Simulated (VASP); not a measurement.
# BaAlGeH (P3m1) in VASP: notebook, part 2 of 2

VASP 6.6.1.

## 4. Single point, LDA

Contents of INCAR:

```
SYSTEM = BaAlGeH
PREC     = Accurate       ! precision mode
ENCUT    = 520            ! plane-wave cutoff, eV
EDIFF    = 1E-7           ! SCF threshold, eV
ISMEAR   = 0              ! smearing method
SIGMA    = 0.01           ! smearing width, eV
LREAL    = .False.        ! projectors in reciprocal space
LASPH    = .True.         ! aspherical terms in the spheres
NELM     = 80             ! most SCF steps
ALGO     = Normal         ! electronic algorithm
ISIF     = 2              ! what is computed and relaxed
LWAVE    = .False.        ! write WAVECAR
LCHARG   = .True.         ! write CHGCAR
LELF     = .True.         ! ELF
LVHAR    = .True.       
NBANDS   = 22             ! bands
```

Contents of KPOINTS:

```
regular mesh
0
Gamma
  9 9 6
  0 0 0
```

Contents of POSCAR:

```
BaAlGeH
1.0
    4.3286374072      0.0000000000      0.0000000000
   -2.1643187036      3.7487099584      0.0000000000
    0.0000000000      0.0000000000      5.0923968762
Ba Al Ge H
1 1 1 1
Direct
    0.0000000000      0.0000000000     -0.0023509121
    0.6666666667      0.3333333333      0.5367110350
    0.3333333333      0.6666666667      0.4516919803
    0.6666666667      0.3333333333      0.8788478968
```

Potentials or basis: VASP PAW LDA potentials, release 64 (Ba_sv, Al, Ge_d, H).

Launch:

```console
> cat potpaw_LDA.64/Ba_sv/POTCAR potpaw_LDA.64/Al/POTCAR potpaw_LDA.64/Ge_d/POTCAR potpaw_LDA.64/H/POTCAR > POTCAR
> mpirun -np 1 vasp_std > vasp.out
```

OUTCAR:

```text
SYSTEM = BaAlGeH
   PREC = Accurate
   ENCUT = 520
   EDIFF = 1E-7
   ISMEAR = 0
   LREAL = .False.
   LASPH = .True.
   NELM = 80
   ISIF = 2

 ion  position               nearest neighbor table
   1  0.000  0.000  0.998-   4 2.57   4 2.57   4 2.57   3 3.40   3 3.40   3 3.40   2 3.43   2 3.43
                             2 3.43   2 3.71   2 3.71   2 3.71   3 3.74   3 3.74   3 3.74
   2  0.667  0.333  0.537-   4 1.74   3 2.54   3 2.54   3 2.54   1 3.43   1 3.43   1 3.43   1 3.71
                             1 3.71   1 3.71
   3  0.333  0.667  0.452-   2 2.54   2 2.54   2 2.54   1 3.40   1 3.40   1 3.40   1 3.74   1 3.74
                             1 3.74
   4  0.667  0.333  0.879-   2 1.74   1 2.57   1 2.57   1 2.57

  LATTYP: Found a hexagonal cell.
 ALAT       =     4.3286374072
 C/A-ratio  =     1.1764433925

  Lattice vectors:

 A1 = (   4.3286374072,   0.0000000000,   0.0000000000)
 A2 = (  -2.1643187036,   3.7487099584,   0.0000000000)
 A3 = (   0.0000000000,   0.0000000000,   5.0923968762)

Analysis of symmetry for initial positions (statically):
=====================================================================
 Subroutine PRICEL returns:
 Original cell was already a primitive cell.

 Routine SETGRP: Setting up the symmetry group for a
 hexagonal supercell.

 Subroutine GETGRP returns: Found  6 space group operations
 (whereof  6 operations were pure point group operations)
 out of a pool of 24 trial point group operations.

The static configuration has the point symmetry C_3v.

Analysis of symmetry for dynamics (positions and initial velocities):
=====================================================================
 Subroutine PRICEL returns:
 Original cell was already a primitive cell.

 Routine SETGRP: Setting up the symmetry group for a
 hexagonal supercell.

 Subroutine GETGRP returns: Found  6 space group operations
 (whereof  6 operations were pure point group operations)
 out of a pool of 24 trial point group operations.

The dynamic configuration has the point symmetry C_3v.

 Subroutine INISYM returns: Found  6 space group operations
 (whereof  6 operations are pure point group operations),
 and found     1 'primitive' translations

----------------------------------------------------------------------------------------

                                     Primitive cell

  volume of cell :      82.6333

  direct lattice vectors                    reciprocal lattice vectors
     4.328637407  0.000000000  0.000000000     0.231019581  0.133379217  0.000000000
    -2.164318704  3.748709958  0.000000000     0.000000000  0.266758435  0.000000000
     0.000000000  0.000000000  5.092396876     0.000000000  0.000000000  0.196371183

  length of vectors
     4.328637407  4.328637407  5.092396876     0.266758435  0.266758435  0.196371183

  position of ions in fractional coordinates (direct lattice)
     0.000000000  0.000000000  0.997649088
     0.666666667  0.333333333  0.536711035
     0.333333333  0.666666667  0.451691980
     0.666666667  0.333333333  0.878847897

  ion indices of the primitive-cell ions
   primitive index   ion index
                 1           1
                 2           2
                 3           3
                 4           4

----------------------------------------------------------------------------------------

[... 27 lines left out ...]
  0.111111 -0.000000  0.000000      6.000000
  0.222222  0.000000  0.000000      6.000000
  0.333333  0.000000  0.000000      6.000000
  0.444444  0.000000  0.000000      6.000000
  0.111111  0.111111  0.000000      6.000000
[... 16 lines left out ...]
  0.222222  0.111111  0.166667     12.000000
 -0.111111  0.333333  0.166667     12.000000
 [... further k-points ...]
   k-points           NKPTS =     62   k-points in BZ     NKDIM =     62   number of bands    NBANDS=     22
   number of dos      NEDOS =    301   number of ions     NIONS =      4
   total plane-waves  NPLWV =  40960
   dimension x,y,z NGX =    32 NGY =   32 NGZ =   40
   dimension x,y,z NGXF=    64 NGYF=   64 NGZF=   80
   ions per type =               1   1   1   1
   NGX,Y,Z   is equivalent  to a cutoff of  12.29, 12.29, 13.06 a.u.
   NGXF,Y,Z  is equivalent  to a cutoff of  24.58, 24.58, 26.12 a.u.
 SYSTEM =  BaAlGeH
   PREC   = accura    normal or accurate (medium, high low for compatibility)
   ISTART =      0    job   : 0-new  1-cont  2-samecut
   ICHARG =      2    charge: 1-file 2-atom 10-const
   ISPIN  =      1    spin polarized calculation?
   LNONCOLLINEAR =      F non collinear calculations
   LSORBIT =      F    spin-orbit coupling
   LASPH  =      T    aspherical Exc in radial PAW
   ENCUT  =  520.0 eV  38.22 Ry    6.18 a.u.   8.05  8.05  9.47*2*pi/ulx,y,z
   NELM   =     80;   NELMIN=  2; NELMDL= -5     # of ELM steps
   EDIFF  = 0.1E-06   stopping-criterion for ELM
   LREAL  =      F    real-space projection
   EDIFFG = 0.1E-05   stopping-criterion for IOM
   NSW    =      0    number of steps for IOM
   IBRION =     -1    ionic relax: 0-MD 1-quasi-New 2-CG
   NFREE  =      0    steps in history (QN), initial steepest desc. (CG)
   ISIF   =      2    stress and relaxation
   ISYM   =      2    0-nonsym 1-usesym 2-fastsym
   POTIM  = 0.5000    time-step for ionic-motion
   TEBEG  =    0.0;   TEEND  =   0.0 temperature during run
   PSTRESS=    0.0 pullay stress
   NELECT =      28.0000    total number of electrons
   NUPDOWN=      -1.0000    fix difference up-down
   EMIN   =  10.00;   EMAX   =-10.00  energy-range for DOS
   EFERMI =   0.00;   METHOD = LEGACY
   ISMEAR =     0;   SIGMA  =   0.01  broadening in eV -4-tet -1-fermi 0-gaus
   EFERMI_NEDOS =   21; number of points for ismear=-14 and -15
   IALGO  =     38    algorithm
   IMIX   =      4    mixing-type and parameters
     AMIX     =   0.40;   BMIX     =  1.00
     AMIX_MAG =   1.60;   BMIX_MAG =  1.00
  volume/ion in A,a.u.               =      20.66       139.41
  Fermi-wavevector in a.u.,A,eV,Ry     =   1.141324  2.156790 17.723238  1.302621
  Thomas-Fermi vector in A             =   2.278025
   LORBIT       =      0    0 simple, 1 ext, 2 COOP (PROOUT), +10 PAW based schemes
   GGA     = CA    functional components
   LHFCALC =     F    Hartree Fock is set to
   AEXX    =    0.0000 exact exchange contribution
   IVDW    =     0    specifies the selected vdW correction
   LEPSILON=     F    determine dielectric tensor
   LRPA    =     F    only Hartree local field effects (RPA)
 non-spin polarized calculation
 Gauss-broadening in eV      SIGMA  =   0.01
  energy-cutoff  :      520.00
  volume of cell :       82.63
 maximum number of plane-waves:      2244
   NGX = 17   NGY = 17   NGZ = 19

 number of electron      28.0000004 magnetization

 Free energy of the ion-electron system (eV)
  ---------------------------------------------------
  ext. energy  EPLUGINS =         0.00000000
  ---------------------------------------------------
  free energy    TOTEN  =       -17.43307759 eV

  energy without entropy =      -17.43307759  energy(sigma->0) =      -17.43307759

 E-fermi :   3.7593     XC(G=0):  -9.7998

 val. band max:        3.6936163971   @ k =   0.0000   0.0000   0.5000
 cond. band min:       4.3294742773   @ k =   0.4444   0.0000   0.1667
 fundamental gap:      0.6358578801
 Fermi energy:         3.7593406781

 k-point     1 :       0.0000    0.0000    0.0000
  band No.  band energies     occupation
      1     -23.5259      2.00000
      2     -19.8632      2.00000
      3     -19.8632      2.00000
      4     -19.8201      2.00000
      5     -19.8201      2.00000
      6     -19.8163      2.00000
[... 589 lines left out ...]
     21       9.4104      0.00000
     22      10.5306      0.00000

 [... further k-points ...]

------------------------ aborting loop because EDIFF is reached ----------------------------------------

  FORCE on cell =-STRESS in cart. coord.  units (eV):
  Direction    XX          YY          ZZ          XY          YZ          ZX
  --------------------------------------------------------------------------------------
  -------------------------------------------------------------------------------------
  Total       -0.6423061     -0.6423061     -0.4445676      0.0000000      0.0000000      0.0000000
  in kB      -12.4536697    -12.4536697     -8.6197184      0.0000000      0.0000000      0.0000000
  external PRESSURE =     -11.1756859 kB  Pullay stress =       0.0000000 kB

 VOLUME and BASIS-vectors are now :
 -----------------------------------------------------------------------------
  energy-cutoff  :      520.00
  volume of cell :       82.63
      direct lattice vectors                 reciprocal lattice vectors
     4.328637407  0.000000000  0.000000000     0.231019581  0.133379217  0.000000000
    -2.164318704  3.748709958  0.000000000     0.000000000  0.266758435  0.000000000
     0.000000000  0.000000000  5.092396876     0.000000000  0.000000000  0.196371183

 POSITION                                       TOTAL-FORCE (eV/Angst)
 -----------------------------------------------------------------------------------
      0.00000      0.00000      5.08043         0.000000     -0.000000      0.008711
      2.16432      1.24957      2.73315        -0.000000     -0.000000     -0.000280
     -0.00000      2.49914      2.30019         0.000000      0.000000      0.033598
      2.16432      1.24957      4.47544         0.000000     -0.000000     -0.042028
 -----------------------------------------------------------------------------------
    total drift:                               -0.000000     -0.000000     -0.000245

  FREE ENERGIE OF THE ION-ELECTRON SYSTEM (eV)
  ---------------------------------------------------
  free  energy   TOTEN  =       -17.4330775883 eV

  energy  without entropy=      -17.4330775883  energy(sigma->0) =      -17.43307759
```

Wall time 70 s (1 thread of Intel Xeon Platinum 8259CL at 2.50GHz (Skylake/Cascade Lake), shared host); peak memory 0.26 GiB.

What came out:

```yaml
Free_energy: -17.4331 eV
Pressure: -1.1 GPa
Largest_force: 0.042 eV/Å
Band_gap_on_the_k_mesh: 0.64 eV, indirect (least direct gap 1.22 eV)
```

Forces on the atoms (eV/Å):
```
Ba   0.000  0.000  0.009
Al   0.000  0.000  0.000
Ge   0.000  0.000  0.034
H    0.000  0.000 -0.042
```

Caveat: spin-orbit coupling is left out, which moves the levels of the heavy elements; an odd mesh through Γ misses points on the zone boundary, where band edges often lie.
